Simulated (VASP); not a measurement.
# NbCrP: the relaxed cell at several levels, part 2 of 5

Which functional gives the lattice of NbCrP as experiment finds it, and is a dearer one worth its cost? The start is a computed cell from the Materials Project.

VASP 6.6.1, plane waves and PAW; the level of theory is named at each step.

So far: The starting structure; Relaxation with LDA.

## (2) Relaxation with LDA (continued)

Level of this step: LDA, spin-polarised from a ferromagnetic start; plane waves and PAW (Nb_sv, Cr_pv, P) (VASP).

Parts of OUTCAR (step 2):

```text
ion  position               nearest neighbor table
   1  0.530  0.250  0.827-  12 2.61  12 2.61  11 2.62  11 2.62  10 2.71   7 2.83   7 2.83   5 2.86
                             5 2.86   8 2.97   6 3.00
   2  0.030  0.250  0.673-  11 2.61  11 2.61  12 2.62  12 2.62   9 2.71   5 2.83   5 2.83   7 2.86
                             7 2.86   6 2.97   8 3.00
   3  0.970  0.750  0.327-   9 2.61   9 2.61  10 2.62  10 2.62  11 2.71   8 2.83   8 2.83   6 2.86
                             6 2.86   7 2.97   5 3.00
   4  0.470  0.750  0.173-  10 2.61  10 2.61   9 2.62   9 2.62  12 2.71   6 2.83   6 2.83   8 2.86
                             8 2.86   5 2.97   7 3.00
   5  0.357  0.750  0.562-   9 2.33   9 2.33  11 2.40  12 2.42   8 2.69   8 2.69   2 2.83   2 2.83
                             1 2.86   1 2.86   4 2.97   3 3.00
   6  0.143  0.250  0.062-  12 2.33  12 2.33  10 2.40   9 2.42   7 2.69   7 2.69   4 2.83   4 2.83
                             3 2.86   3 2.86   2 2.97   1 3.00
   7  0.857  0.750  0.938-  10 2.33  10 2.33  12 2.40  11 2.42   6 2.69   6 2.69   1 2.83   1 2.83
                             2 2.86   2 2.86   3 2.97   4 3.00
   8  0.643  0.250  0.438-  11 2.33  11 2.33   9 2.40  10 2.42   5 2.69   5 2.69   3 2.83   3 2.83
                             4 2.86   4 2.86   1 2.97   2 3.00
   9  0.270  0.250  0.371-   5 2.33   5 2.33   8 2.40   6 2.42   3 2.61   3 2.61   4 2.62   4 2.62
                             2 2.71
  10  0.770  0.250  0.129-   7 2.33   7 2.33   6 2.40   8 2.42   4 2.61   4 2.61   3 2.62   3 2.62
                             1 2.71
  11  0.730  0.750  0.629-   8 2.33   8 2.33   5 2.40   7 2.42   2 2.61   2 2.61   1 2.62   1 2.62
                             3 2.71
  12  0.230  0.750  0.871-   6 2.33   6 2.33   7 2.40   5 2.42   1 2.61   1 2.61   2 2.62   2 2.62
                             4 2.71

  LATTYP: Found a simple orthorhombic cell.
 ALAT       =     3.5360822200
 B/A-ratio  =     1.7783677865
 C/A-ratio  =     2.0987539709

 Subroutine GETGRP returns: Found  8 space group operations
 (whereof  2 operations were pure point group operations)

The static configuration has the point symmetry S_2 .
 The point group associated with its full space group is D_2h.

 Found     24 irreducible k-points:

   k-points           NKPTS =     24   k-points in BZ     NKDIM =     24   number of bands    NBANDS=     87

   dimension x,y,z NGX =    48 NGY =   28 NGZ =   56
   dimension x,y,z NGXF=    96 NGYF=   56 NGZF=  112

   ENCUT  =  520.0 eV  38.22 Ry    6.18 a.u.  11.69  6.57 13.80*2*pi/ulx,y,z

   NELECT =     120.0000    total number of electrons

 k-points in reciprocal lattice and weights: Automatic mesh
   0.00000000  0.00000000  0.00000000       0.014
   0.25000000  0.00000000  0.00000000       0.028
   0.50000000  0.00000000  0.00000000       0.014
   0.00000000  0.16666667  0.00000000       0.028
   0.25000000  0.16666667  0.00000000       0.056
   0.50000000  0.16666667  0.00000000       0.028
   0.00000000  0.33333333  0.00000000       0.028
   0.25000000  0.33333333  0.00000000       0.056
   0.50000000  0.33333333  0.00000000       0.028
[...]
0.25000000  0.50000000  0.33333333       0.056
   0.50000000  0.50000000  0.33333333       0.028

 average (electrostatic) potential at core
       1 -75.7636       2 -75.7636       3 -75.7636       4 -75.7636       5 -63.2610
       6 -63.2610       7 -63.2610       8 -63.2610       9 -76.1656      10 -76.1656
      11 -76.1656      12 -76.1656

 E-fermi :  12.6348

 spin component 1
 k-point     1 :       0.0000    0.0000    0.0000
  band No.  band energies     occupation
    ...
     56      11.5783      1.00000
     57      11.6217      1.00000
     58      11.8081      1.00000
     59      12.2441      0.99960
     60      12.5134      0.91888
     61      12.7207      0.15208
     62      12.7545      0.08366
     63      12.7844      0.04781
     64      13.0136      0.00051
     65      13.4194      0.00000
    ...

 k-point     2 :       0.2500    0.0000    0.0000
  band No.  band energies     occupation
    ...
     57      11.4830      1.00000
     58      12.1028      0.99998
     59      12.1491      0.99994
     60      12.2633      0.99941
     61      12.5296      0.89122
     62      12.9677      0.00128
     63      13.0325      0.00035
     64      13.1163      0.00007
     65      13.2237      0.00001
     66      13.4236      0.00000
    ...

 k-point     3 :       0.5000    0.0000    0.0000
  band No.  band energies     occupation
    ...
     58      12.1103      0.99997
     59      12.2908      0.99897
     60      12.2908      0.99897
     61      12.5810      0.74592
     62      12.5810      0.74592
     63      12.6955      0.22897
     64      12.6955      0.22897
     65      13.5386      0.00000
     66      13.5386      0.00000
     67      13.8548      0.00000
    ...

 k-point     4 :       0.0000    0.1667    0.0000
  band No.  band energies     occupation
    ...
     57      11.6647      1.00000
     58      11.7999      1.00000
     59      12.3437      0.99705
     60      12.4794      0.95722
     61      12.5421      0.86469
     62      12.8784      0.00760
     63      13.0808      0.00013
     64      13.1530      0.00003
     65      13.2621      0.00000
     66      13.6860      0.00000
    ...

 k-point     5 :       0.2500    0.1667    0.0000
  band No.  band energies     occupation
    ...
     57      11.7056      1.00000
     58      11.8275      1.00000
     59      12.4180      0.98707
     60      12.4469      0.97719
     61      12.6224      0.56155
     62      12.9054      0.00445
     63      12.9641      0.00138
     64      13.2880      0.00000
     65      13.3159      0.00000
     66      13.4259      0.00000
    ...

 k-point     6 :       0.5000    0.1667    0.0000
  band No.  band energies     occupation
    ...
     56      11.2904      1.00000
     57      11.9720      1.00000
     58      11.9720      1.00000
     59      12.3213      0.99811
     60      12.3213      0.99811
     61      12.8849      0.00667
     62      12.8849      0.00667
     63      12.9176      0.00348
     64      12.9176      0.00348
     65      13.5336      0.00000
    ...

  Total       -0.0684364     -0.0794809     -0.0329286      0.0000000      0.0000000      0.0000000
  in kB       -0.7071883     -0.8213162     -0.3402681      0.0000000      0.0000000      0.0000000
  external PRESSURE =      -0.6229242 kB  Pullay stress =       0.0000000 kB

  energy-cutoff  :      520.00
  volume of cell :      155.05
      direct lattice vectors                 reciprocal lattice vectors
     6.072470595  0.000000000  0.000000000     0.164677619  0.000000000  0.000000000
    -0.000000000  3.546602331  0.000000000    -0.000000000  0.281960002  0.000000000
     0.000000000  0.000000000  7.199209497     0.000000000  0.000000000  0.138904139

 POSITION                                       TOTAL-FORCE (eV/Angst)
 -----------------------------------------------------------------------------------
      3.24643      0.88665      5.95359        -0.003348     -0.000000     -0.007643
      0.21019      0.88665      4.84523        -0.003348     -0.000000      0.007643
      5.86228      2.65995      2.35398         0.003348      0.000000     -0.007643
      2.82604      2.65995      1.24562         0.003348      0.000000      0.007643
      2.22685      2.65995      3.96541         0.001729      0.000000     -0.000697
      0.80939      0.88665      0.36581        -0.001729     -0.000000     -0.000697
      5.26308      2.65995      6.83340         0.001729      0.000000      0.000697
      3.84562      0.88665      3.23379        -0.001729     -0.000000      0.000697
      1.60100      0.88665      2.61879         0.007746      0.000000      0.000129
      4.63724      0.88665      0.98081         0.007746      0.000000     -0.000129
      4.47147      2.65995      4.58042        -0.007746     -0.000000     -0.000129
      1.43523      2.65995      6.21840        -0.007746     -0.000000      0.000129
 -----------------------------------------------------------------------------------
    total drift:                                0.000228      0.000000     -0.000178

  FREE ENERGIE OF THE ION-ELECTRON SYSTEM (eV)
  ---------------------------------------------------
  free  energy   TOTEN  =      -121.5517018716 eV

  energy  without entropy=     -121.4497926626  energy(sigma->0) =     -121.50074727

 reached required accuracy - stopping structural energy minimisation

 total charge
# of ion       s       p       d       tot
------------------------------------------
    1        2.163   6.035   2.549  10.748
    2        2.163   6.035   2.549  10.748
    3        2.163   6.035   2.549  10.748
    4        2.163   6.035   2.549  10.748
    5        0.327   6.415   4.439  11.181
    6        0.327   6.415   4.439  11.181
    7        0.327   6.415   4.439  11.181
    8        0.327   6.415   4.439  11.181
    9        0.988   1.556   0.000   2.545
   10        0.988   1.556   0.000   2.545
   11        0.988   1.556   0.000   2.545
   12        0.988   1.556   0.000   2.545
--------------------------------------------------
tot         13.918  56.024  27.952  97.894

 magnetization (x)
# of ion       s       p       d       tot
------------------------------------------
    1       -0.000  -0.000  -0.000  -0.000
    2       -0.000  -0.000  -0.000  -0.000
    3       -0.000  -0.000  -0.000  -0.000
    4       -0.000  -0.000  -0.000  -0.000
    5        0.000  -0.000   0.000   0.000
    6        0.000  -0.000   0.000   0.000
    7        0.000  -0.000   0.000   0.000
    8        0.000  -0.000   0.000   0.000
    9        0.000   0.000   0.000   0.000
   10        0.000   0.000   0.000   0.000
   11        0.000   0.000   0.000   0.000
   12        0.000   0.000   0.000   0.000
--------------------------------------------------
tot          0.000  -0.000   0.000   0.000

[... 1 further part left out ...]
```

The moments of the start collapse, so the state is non-magnetic; other starts or orders were not tried. The k-mesh is coarse for a metal. The PAW data sets were made with PBE, though LDA sets exist; this is a small mismatch. The run keeps the 8 symmetry operations of its start, so it cannot find a distortion of lower symmetry.

Step by step (22 of 30):

```tsv
step	energy less that of the first step (eV)	largest force (eV/Å)	pressure (GPa)	volume (Å³)
1	0.0000	0.3139	-13.44	165.03
2	1.2170	0.4427	35.76	138.98
4	-0.3828	0.3456	-0.04	154.82
5	-0.3829	0.3428	0.31	154.62
7	-0.4169	0.2840	0.77	154.47
8	-0.4336	0.2127	-0.47	155.20
9	-0.4409	0.1558	-1.97	156.10
11	-0.4649	0.1459	0.33	154.72
12	-0.4684	0.1186	0.23	154.78
13	-0.4749	0.1133	0.00	154.96
15	-0.4778	0.0688	0.07	154.98
16	-0.4786	0.0534	0.21	154.92
18	-0.4791	0.0362	-0.24	155.16
19	-0.4794	0.0219	-0.12	155.08
20	-0.4795	0.0252	-0.05	155.03
22	-0.4796	0.0152	0.12	154.94
23	-0.4797	0.0165	0.08	154.99
24	-0.4797	0.0184	-0.03	155.08
26	-0.4797	0.0161	-0.02	155.02
27	-0.4797	0.0163	0.00	155.03
29	-0.4797	0.0134	-0.04	155.05
30	-0.4798	0.0083	-0.06	155.05
```

```tsv
conventional cell, symmetrised	before	after	change
a (Å)	6.288	6.072	-3.4 %
b (Å)	3.536	3.547	+0.3 %
c (Å)	7.421	7.199	-3.0 %
volume (Å³/atom)	13.75	12.92	-6.0 %
```

The atoms that moved most (Å, as changes of fractional coordinates times the final cell):

```tsv
atom	dx	dy	dz	length
Cr6	-0.059	0.000	-0.082	0.101
Cr7	0.059	0.000	0.082	0.101
Cr8	-0.059	0.000	0.082	0.101
Cr5	0.059	0.000	-0.082	0.101
P9	-0.038	0.000	-0.049	0.062
P10	-0.038	0.000	0.049	0.062
P12	0.038	0.000	-0.049	0.062
P11	0.038	0.000	0.049	0.062
```

Final coordinates:

```cif
data_structure
_symmetry_space_group_name_H-M 'P 1'
_symmetry_Int_Tables_number 1
_cell_length_a 6.0725
_cell_length_b 3.5466
_cell_length_c 7.1992
_cell_angle_alpha 90.000
_cell_angle_beta 90.000
_cell_angle_gamma 90.000
_cell_volume 155.05
loop_
_atom_site_label
_atom_site_type_symbol
_atom_site_fract_x
_atom_site_fract_y
_atom_site_fract_z
_atom_site_occupancy
Nb1 Nb 0.53461 0.25000 0.82698 1
Nb2 Nb 0.03461 0.25000 0.67302 1
Nb3 Nb 0.96539 0.75000 0.32698 1
Nb4 Nb 0.46539 0.75000 0.17302 1
Cr5 Cr 0.36671 0.75000 0.55081 1
Cr6 Cr 0.13329 0.25000 0.05081 1
Cr7 Cr 0.86671 0.75000 0.94919 1
Cr8 Cr 0.63329 0.25000 0.44919 1
P9 P 0.26365 0.25000 0.36376 1
P10 P 0.76365 0.25000 0.13624 1
P11 P 0.73635 0.75000 0.63624 1
P12 P 0.23635 0.75000 0.86376 1
```

Numbers from this step:

```yaml
electrons: 120
bands: 87
irreducible_k_points: 24
symmetry_operations: 8
free_energy_toten: -121.5517 eV
energy_at_zero_smearing: -121.5007 eV
fermi_energy: 12.63 eV
pressure: -0.06229 GPa
metallic: yes
scf_cycles_over_all_ionic_steps: 242
```

The spin moment in the PAW sphere vanishes on all atoms.

It ends with a largest force of 0.008 eV/Å and a pressure of -0.06 GPa. The conventional cell has a = 6.072, b = 3.547 and c = 7.199 Å. The moments are lost on the way, which shrinks a magnet's cell; a magnetic solution may have been missed.

Wall times in the study that this comes from, which may hold more runs than are used here (VASP, cell relaxation, NbCrP, 12 atoms, k-mesh 4×6×3, cutoff 520 eV), all on 8 MPI ranks of AMD EPYC 9R45 (Zen 5), shared host:

| level | wall time |
| --- | --- |
| LDA, spin-polarised | 22 min |
| PBEsol, spin-polarised | 11 min |
| r2SCAN, spin-polarised | 25 min |
| r2SCAN+rVV10, spin-polarised | 32 min |
| PBEsol+D3(BJ), spin-polarised | 25 min |
| BLYP+D3(BJ), spin-polarised | 16 min |
| AM05, spin-polarised | 15 min |

[end of part 2 of 5]

[Lines on the potential files, build, host, timing and source positions are cut from VASP's logs without a mark.]

[Logs are printed without paths, hosts, clocks, repeated set-up lines and the standing remarks that a program may print on its own settings, such as how far it seeks lower states.]

[Hosts, paths, dates, database ids (printed as entryN), source tags and the programs' standing remarks are cut or masked in the printed files.]

[A measured line is paired with the nearest computed mode of its activity, which favours agreement.]

[In band tables of VASP the shares of atoms and orbitals are scaled to a sum of 1 inside the atoms' spheres.]
